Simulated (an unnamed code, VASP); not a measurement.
## Cross-check of Si54PN71 (P_N) between VASP and the unnamed code

One calculation is typed for both programs; each brings its own data sets. How far apart do they land? The cell is taken from a series of runs on this material, whose earlier steps may have relaxed, scaled, displaced or heated it; both programs get it as it stands.

Program: the unnamed code. Level of theory: plane waves, with VASP 6.6.1 beside it; PBEsol. Results are calculated unless marked as measured.

### Step 1. Starting point

The cell holds 126 atoms: 54 Si, 71 N and 1 P. Cell: a = 13.206 Å, b = 13.206 Å, c = 8.731 Å, α = 90.0°, β = 90.0°, γ = 120.0°. It derives from Si3N4 (Si3N4 (P6_3/m)). Nearest the centre at fractional (0.576, 0.453, 0.583): P126 at 0.69 Å, Si35 at 1.91 Å, Si32 at 2.05 Å, Si53 at 2.13 Å, N84 at 2.89 Å, N80 at 2.90 Å, N107 at 2.91 Å, N124 at 2.97 Å. The cell carries charge −1.

### Step 2. The unnamed code: single point, PBEsol

The unnamed code runs on its PAW soft_1 files.

With cell and atoms fixed, the geometry can't cause a difference; cores, projectors, grids and the points listed under the comparison can.

Input file input.yaml:

```yaml
crystal:
  checkpoint: "../qm1_M1.relax.run"
  host: checkpoint
total_charge: -1
basis:
  ecutwfc: 420
  xc_grid: 2
hamiltonian:
  xc: pbesol
  pseudopotentials: { kind: paw, paw: { folder: soft_1 }, xc_functional: pbe }
kpoints:
  mp_grid: { grid: [2, 2, 2], shift: [0.5, 0.5, 0.5] }
magnetization:
  spin_polarized: true
  initial_magnetization: 1
  spin_locking: { lock_magnetization: hard }
scf:
  occupations: { method: fermi_dirac, width: 0.01 }
  max_iter: 80
output:
  forces: true
  eigenvalues: true
  charged_corrections:
    epsilon: [4.29, 4.29, 4.37]
    static_epsilon: [8.29, 8.29, 8.25]
    defect_position: [0.576408, 0.453208, 0.583333]
  eigenstates: { localisation: true }
  populations: true
  efg: {}
  band_densities: [{ bands: [v1, v1] }, { bands: [c1, c1] }]
  write_density: true
  write_potential: true
  volumetric_format: npy
  elf: true
checkpoint:
  read: "../qm1_M1.relax.run"
  write: "../qm1_M1.point.run"
  compress: false
  write_wavefunctions: false
  write_every: 100000
```

Command:

```bash
$ dft run input.yaml --threads 4 --pin off --max-ram 15073MiB --backend cpu --events-out ev --progress --plain --runs-dir out
```

Numbers of over 12 decimals in the logs are rounded to 6 here.

The log of the run:

```text
crystal.checkpoint: the structure is that of <dir>, a `relax` run, at its step 11: its result, under pbesol at a charge of -1 e; 126 atoms read, 0 with a starting moment; crystal.structure_sha256 for this input is
Engine: dft, aarch64-unknown-linux-gnu
Pseudopotentials: kind: paw
Pseudopotential: Si, paw, valence charge 4, recommended cutoff 420 eV (normal), soft_1/Si.paw
Pseudopotential: N, paw, valence charge 5, recommended cutoff 420 eV (normal), soft_1/N.paw
Pseudopotential: P, paw, valence charge 5, recommended cutoff 420 eV (normal), soft_1/P.paw
Functional definition: PBEsol
  exchange = pbesol_x
  correlation = pbesol_c
Crystal: 126 atoms, lattice volume = 1318.628 Å³
Basis set: ecut = 420 eV, 25805 PW (Γ), exchange–correlation on 180×180×120 points (8 copies of the dense FFT grid, shifted against one another)
Bands: 415, of which v1, the nominal top of the filled ones, is band 289 counted from 1 (288 counted from 0)
Symmetry: 1 space group operations
Space group: P1 (ITA 1), of the structure as read, at distance tolerance 1.1e-4 Å
Magnetic group: BNS 1.1 (UNI 1), of the structure as read, at distance tolerance 1.1e-4 Å
k-points: 4 of 8 (time reversal used)
Non-local potential: Si, projectors of the file, l = 0: 2, l = 1: 2, l = 2: 1
Non-local potential: N, projectors of the file, l = 0: 2, l = 1: 2, l = 2: 1
Non-local potential: P, projectors of the file, l = 0: 2, l = 1: 2, l = 2: 1
PAW form: soft (Blöchl's): semilocal exchange-correlation on the pseudo side does not see the compensation charge
PAW frozen core: Si, regenerated for the run's functional, and the local potential with it (the file was generated under x = pbe(κ = 0.804, μ = 0.219515), c = pbe(β = 0.066725))
PAW frozen core: N, regenerated for the run's functional, and the local potential with it (the file was generated under x = pbe(κ = 0.804, μ = 0.219515), c = pbe(β = 0.066725))
PAW frozen core: P, regenerated for the run's functional, and the local potential with it (the file was generated under x = pbe(κ = 0.804, μ = 0.219515), c = pbe(β = 0.066725))
PAW one-centre angular grid: Si, 110 points (default); XC on 64 Gauss nodes
PAW one-centre angular grid: N, 110 points (default); XC on 64 Gauss nodes
PAW one-centre angular grid: P, 110 points (default); XC on 64 Gauss nodes
Initial density: read from a saved state, or passed on in memory by an earlier SCF of this step, an earlier step, the calling program or the single point that the run made first
Starting moments: Σ|m| = 1 μB on 126 of 126 sites; this step starts from the density that it was given
Initial wavefunctions: pseudopotential atomic-orbital guess — the wavefunctions supplied were not used: k-point sampling differs
Functional: x = pbesol(κ = 0.804, μ = 0.123457), c = pbesol(β = 0.046)
iter 1 solved again at ethr=1.32e-7 eV; its pass at ethr=3.10e-3 eV (dr2=7.63e-4 eV) is discarded
SCF iter   1: F=—  HF=-61308.978131 eV  |F-HF|=—  |Δ(HF+E_count)|=         —  Δρ=3.28e-5 (↑3.28e-5 ↓1.53e-5)  dr2=1.81e-5  dr2_m=2.63e-6  M=1.000 μB ∫|m|=1.041 μB  β_m=0.30  ethr=1.32e-7  ⟨swp⟩=9.0  Hψ=31321  notcnv=0  defer=2
preconditioner: auto → Resta (q_TF=auto, 2.377 Å⁻¹)  ε∞=4.0  [insulator: Δε(μ)=1.260 eV  Ē_g=14.109 eV  σ=0.010 eV  W_gap=1.00  n_scr=282 (ndim 8)  ℏωp=24.6 eV  f_vac=0.031  D(μ)=0.00/eV (n_scr^D=0)  ε∞_Penn≈4.0]
spin=Collinear: Resta preconditioning applied to the charge; magnetization (m = ρ↑ − ρ↓) channel mixes plain (no charge-response kernel on spin).
SCF iter   2: F=—  HF=-61308.977624 eV  |F-HF|=—  |Δ(HF+E_count)|=   5.06e-4  Δρ=2.33e-5 (↑2.33e-5 ↓1.05e-5)  dr2=8.23e-6  dr2_m=1.46e-6  M=1.000 μB ∫|m|=1.041 μB  β_m=0.61  ethr=3.14e-9  ⟨swp⟩=2.2  Hψ=4598  notcnv=0
SCF iter   3: F=—  HF=-61308.977626 eV  |F-HF|=—  |Δ(HF+E_count)|=   1.43e-6  Δρ=4.13e-6 (↑4.13e-6 ↓2.58e-6)  dr2=3.84e-7  dr2_m=6.42e-8  M=1.000 μB ∫|m|=1.041 μB  β_m=0.63  ethr=1.43e-9  ⟨swp⟩=2.6  Hψ=5358  notcnv=0
SCF iter   4: F=—  HF=-61308.977626 eV  |F-HF|=—  |Δ(HF+E_count)|=   9.55e-8  Δρ=1.11e-6 (↑9.72e-7 ↓1.11e-6)  dr2=4.30e-8  dr2_m=4.02e-9  M=1.000 μB ∫|m|=1.041 μB  β_m=0.80  ethr=1.73e-11  ⟨swp⟩=14.5  Hψ=23186  notcnv=0
SCF iter   5: F=-61308.977626 eV  HF=-61308.977626 eV  |F-HF|=1.72e-9  |Δ(HF+E_count)|=   2.47e-8  Δρ=2.69e-7 (↑2.69e-7 ↓2.62e-7)  dr2=4.40e-9  dr2_m=8.52e-11  M=1.000 μB ∫|m|=1.041 μB  ethr=7.46e-12  ⟨swp⟩=8.5  Hψ=17286  notcnv=0
SCF 1 converged in 5 iterations: F = -61308.977626 eV  dr2 = 4.40e-9
  greatest PAW one-centre occupation: 0.811 electrons in one spin orbital (limit 2), on the N atom at site 124 (counted from 0), in its partial waves of l = 0
SCF converged after 5 iterations
Magnetization: 1.0000 μB (289.0000 up, 288.0000 down)
Absolute magnetization: 1.0419 μB (∫|ρ↑−ρ↓|, with the PAW one-centre terms)
Spin contamination: 0.0016 ħ² per cell (⟨S²⟩ above its minimum at these occupations)
[...]
k-point 3 ↓: bands = [... 285 lower, 8.0616, 8.2470, 8.5744, 12.4452, 12.6937, 12.7925, 12.8408, 12.8849, ... 122 higher]
--- Löwdin populations: 126 sites ---
  site symbol       q [e]    m [muB]
     0     Si      2.6425     0.0009
     1     Si      2.6504     0.0005
     2     Si      2.6488     0.0003
     3     Si      2.6473     0.0001
     4     Si      2.6584     0.0128
     5     Si      2.6462     0.0001
     6     Si      2.6481     0.0001
     7     Si      2.6481     0.0016
     8     Si      2.6507     0.0039
     9     Si      2.6470     0.0003
    10     Si      2.6480     0.0014
    11     Si      2.6563     0.0201
    12     Si      2.6448     0.0004
    13     Si      2.6501     0.0017
    14     Si      2.6484     0.0003
    15     Si      2.6434     0.0003
    16     Si      2.7807     0.1787
    17     Si      2.6467     0.0002
    18      N      5.9199     0.0011
    19      N      5.9115    -0.0000
    20      N      5.9158     0.0000
    21      N      5.9166    -0.0000
    22      N      5.9144     0.0002
    23      N      5.8994     0.0250
[...]
118      N      5.9067     0.0015
   119      N      5.9043    -0.0000
   120      N      5.9067     0.0005
   121      N      5.9084    -0.0000
   122      N      5.9005     0.0410
   123      N      5.9103     0.0002
   124      N      5.9059     0.0980
   125      N      5.9089     0.0007
  spilling = 0.014385 (of n_electrons = 577.000000)
--- Band densities, each state counted as filled ---
  window                                       electrons  max residual (eV)  cut levels
  bands: [v1, v1]                    1.000000 + 1.000000             5.0e-4           0
  bands: [c1, c1]                    1.000000 + 1.000000             2.7e-4           0
```

It took 8 min on 4 threads of Arm Neoverse V2, shared host; peak memory 9.8 GiB.

### Step 3. VASP: single point, PBEsol

The same cell, functional, mesh and smearing now go to VASP, with its own data sets.

Lines of VASP's logs that name or quote its potential files are left out.

Input file INCAR:

```
SYSTEM = Si54PN71
PREC = Accurate
ENCUT = 520
EDIFF = 1E-06
NELM = 200
ISMEAR = -1
SIGMA = 0.01
LREAL = Auto
ALGO = Normal
GGA = PS
NELECT = 577
NBANDS = 384
ISPIN = 2
MAGMOM = 0 0 0 0 0 0 0 0 0 0 0 0.01 0 0 0 0 0.03 0 0 0 0 0 0 0 0 0 0 0 0 0.01 0 0 0 0 0 0 0 0 0 0 0 0 0 0 0 0 0 0 0 0.01 0 0 0.06 0 0 0 0 0 0 0.02 0 0 0 -0 -0 -0 0 0 -0 0 0 0 0 -0 0.02 0 0 0 0 0 -0 0 0 0 0 0 0 0 0 0 0 0 -0 0 0 0 0 0 0 0 0 0 0.01 0 0 0 0.02 0 0 0 -0 -0 -0 0 0 -0 0 0 -0 0 -0 0.03 0 0.07 0 0
LORBIT = 11
LWAVE = .FALSE.
LCHARG = .FALSE.
ISIF = 2
ISYM = 0
NUPDOWN = 1
LASPH = .TRUE.
GGA_COMPAT = .FALSE.
KPAR = 4
```

Input file POSCAR:

```
Si54PN71
1.0
   11.4366858822      6.6029736727      0.0000000000
  -11.4366858822      6.6029736727      0.0000000000
    0.0000000000      0.0000000000      8.7307673276
Si N P
54 71 1
Direct
    0.0209939304      0.8080865973      0.2494106337
    0.3532357906      0.4733247766      0.2496166345
[... 9 atom lines left out ...]
    0.8680302613      0.5508116706      0.2489875084
[... 1 atom line left out ...]
    0.4556590472      0.3161167016      0.2485237423
[... 2 atom lines left out ...]
    0.6539564049      0.5297141580      0.0691529343
[... 2 atom lines left out ...]
    0.3517481916      0.4722695593      0.5834265507
    0.6845987196      0.1416771832      0.5832106670
[... 1 atom line left out ...]
    0.5467288307      0.6862462603      0.4164329893
[... 2 atom lines left out ...]
    0.4702368709      0.1180594482      0.4148820571
    0.8082781921      0.7893069093      0.4158855596
    0.1846834698      0.2084196277      0.5829295470
[... 1 atom line left out ...]
    0.8636354501      0.5511389949      0.5813151102
[... 1 atom line left out ...]
    0.4287868478      0.2911533276      0.5834147593
[... 2 atom lines left out ...]
    0.6562380536      0.5323458082      0.4012253860
[... 2 atom lines left out ...]
    0.3523803330      0.4721389813      0.9163596661
[... 2 atom lines left out ...]
    0.5461292692      0.6863633508      0.7496520380
    0.8791877184      0.3555527279      0.7493828956
[... 1 atom line left out ...]
    0.4689331200      0.1157474450      0.7509212533
    0.8083294064      0.7907156328      0.7497880981
[... 2 atom lines left out ...]
    0.8676546423      0.5527968183      0.9191537124
[... 1 atom line left out ...]
    0.4434489818      0.3062682484      0.9168620253
[... 2 atom lines left out ...]
    0.6639690335      0.5406231823      0.7887984593
[... 2 atom lines left out ...]
    0.3332199203      0.3338119027      0.2493464580
[... 3 atom lines left out ...]
    0.6670111154      0.6688957825      0.0871369399
[... 7 atom lines left out ...]
    0.4497955821      0.2387420052      0.0843470674
[... 8 atom lines left out ...]
    0.5816384757      0.4537596051      0.2404873749
[... 1 atom line left out ...]
    0.0046880287      0.6700064780      0.5811828448
    0.3226440989      0.3291990483      0.5830492298
[... 3 atom lines left out ...]
    0.6682563579      0.6694278341      0.4134447948
    0.2127742651      0.4568132227      0.5832122385
    0.5443864457      0.1234220533      0.5831818707
    0.8827108161      0.7948339972      0.5828507041
[... 1 atom line left out ...]
    0.4243298584      0.5457521108      0.4173315719
[... 2 atom lines left out ...]
    0.4389327084      0.2304168989      0.4094506213
[... 1 atom line left out ...]
    0.2091261206      0.0901615794      0.5827931363
    0.5422356656      0.7569810399      0.5826127478
    0.8781842496      0.4263969868      0.5820008116
[... 2 atom lines left out ...]
    0.8009732086      0.5610506807      0.4101596156
[... 3 atom lines left out ...]
    0.3261189035      0.3301504384      0.9159028606
[... 3 atom lines left out ...]
    0.6682970204      0.6727741540      0.7493631155
[... 4 atom lines left out ...]
    0.4234030150      0.5459120999      0.7493711394
    0.7561227709      0.2156402866      0.7496151709
[... 1 atom line left out ...]
    0.4317265097      0.2238437571      0.7554775430
[... 6 atom lines left out ...]
    0.8046234563      0.5610065875      0.7532466352
[... 1 atom line left out ...]
    0.5639568232      0.4432229081      0.9229908425
[... 1 atom line left out ...]
    0.6045893548      0.4213852008      0.5945553018
```

Input file KPOINTS:

```
Points of the shifted mesh
8
Reciprocal
 0.2500000000  0.2500000000  0.2500000000 1
 0.2500000000  0.2500000000  0.7500000000 1
 0.2500000000  0.7500000000  0.2500000000 1
 0.2500000000  0.7500000000  0.7500000000 1
 0.7500000000  0.2500000000  0.2500000000 1
 0.7500000000  0.2500000000  0.7500000000 1
 0.7500000000  0.7500000000  0.2500000000 1
 0.7500000000  0.7500000000  0.7500000000 1
```

The projector-augmented-wave data sets are Si, N and P (PBE family, release 64).

Command:

```bash
$ mpirun -np 16 vasp_std
```

The log of the run:

```text
[banner, memory and clock lines left out]
running   16 mpi-ranks, on    1 nodes
[...]
|                                                                             |
|           W    W    AA    RRRRR   N    N  II  N    N   GGGG   !!!           |
|           W    W   A  A   R    R  NN   N  II  NN   N  G    G  !!!           |
|           W    W  A    A  R    R  N N  N  II  N N  N  G       !!!           |
|           W WW W  AAAAAA  RRRRR   N  N N  II  N  N N  G  GGG   !            |
|           WW  WW  A    A  R   R   N   NN  II  N   NN  G    G                |
|           W    W  A    A  R    R  N    N  II  N    N   GGGG   !!!           |
|                                                                             |
|     For optimal performance we recommend to set                             |
|       NCORE = 2 up to number-of-cores-per-socket                            |
|     NCORE specifies how many cores store one orbital (NPAR=cpu/NCORE).      |
|     This setting can greatly improve the performance of VASP for DFT.       |
[...]
DAV:   5    -0.120728975106E+04   -0.14809E+00   -0.14783E+00 15040   0.194E+00BRMIX: very serious problems
 the old and the new charge density differ
 old charge density:   576.00000 new  577.00000
BRMIX: very serious problems
 the old and the new charge density differ
 old charge density:   576.00000 new  577.00000
BRMIX: very serious problems
 the old and the new charge density differ
 old charge density:   576.00000 new  577.00000
BRMIX: very serious problems
 the old and the new charge density differ
 old charge density:   576.00000 new  577.00000
    0.870E+01
DAV:   6    -0.106837796368E+04    0.13891E+03   -0.51649E+02 14288   0.311E+01    0.402E+01
DAV:   7    -0.106627712461E+04    0.21008E+01   -0.26829E+01 15200   0.740E+00    0.184E+01
DAV:   8    -0.106531437010E+04    0.96275E+00   -0.19794E+00 14632   0.238E+00    0.677E+00
DAV:   9    -0.106517366370E+04    0.14071E+00   -0.30752E-01 14952   0.104E+00    0.205E+00
[...]
DAV:  17    -0.106519250401E+04   -0.82291E-05   -0.49504E-06 12160   0.372E-03    0.682E-03
DAV:  18    -0.106519250922E+04   -0.52043E-05   -0.43567E-06 12248   0.285E-03    0.257E-03
DAV:  19    -0.106519251017E+04   -0.95316E-06   -0.10859E-06 10776   0.153E-03
   1 F= -.10651925E+04 E0= -.10651925E+04  d E =-.291446E-11  mag=     1.0000
```

Parts of OUTCAR (step 3):

```text
 magnetization (x)
# of ion       s       p       d       tot
------------------------------------------
    1        0.000   0.000   0.000   0.000
    2        0.000   0.000   0.000   0.000
    3        0.000   0.000   0.000   0.000
    4        0.000   0.000   0.000   0.000
    5        0.001   0.003   0.000   0.004
    6        0.000  -0.000   0.000   0.000
[...]
124        0.025   0.041   0.000   0.066
  125        0.000   0.000   0.000   0.000
  126        0.001   0.002   0.000   0.003
--------------------------------------------------
tot          0.139   0.296   0.000   0.436
```

The run ends at a pressure of 4.13 GPa, with forces up to 0.026 eV/Å.

### Step 4. Comparison

Known differences besides the potentials themselves: VASP starts from the moments at which the unnamed code ended; the cutoff is 420 eV in the unnamed code and 520 eV in VASP (PREC = Accurate, projectors in real space); the unnamed code makes its cores anew for this functional, VASP keeps those of its PBE data sets; site moments are counted in spheres of each program's own size. Total energies have different zeros and are not compared.

Both answers:

| quantity | unnamed code | VASP | difference |
| --- | --- | --- | --- |
| total moment, fixed by the input (μB) | 1.00 | 1.00 | 0.00 |
| moment on Si53 (μB) | 0.06 | 0.10 | -0.05 |
| moment on N124 (μB) | 0.07 | 0.07 | 0.00 |
| moment on Si17 (μB) | 0.03 | 0.05 | -0.02 |

The largest component of a force difference here is 26 meV/Å. The cell carries a charge of -1 e against a uniform background, so its pressure also hangs on how the neutralising background is counted, and in a defect's cell a gap may be the spacing between its levels.

### Step 5. Results

| Property | Result |
| --- | --- |
| difference in moment on Si53 (single point, PBEsol) | -0.047 μB |

In words: The difference in moment on Si53 is -0.047 μB (single point, PBEsol). How closely two codes agree says nothing of how well the functional describes the real material.

[Lines on the potential files, build, host, timing and source positions are cut from VASP's logs without a mark.]

[Logs are printed without paths, hosts, clocks, repeated set-up lines and the standing remarks that a program may print on its own settings, such as how far it seeks lower states.]

[Hosts, paths, dates, database ids (printed as entryN), source tags and the programs' standing remarks are cut or masked in the printed files.]

[VASP runs that did not converge can be left out without a line of their own.]
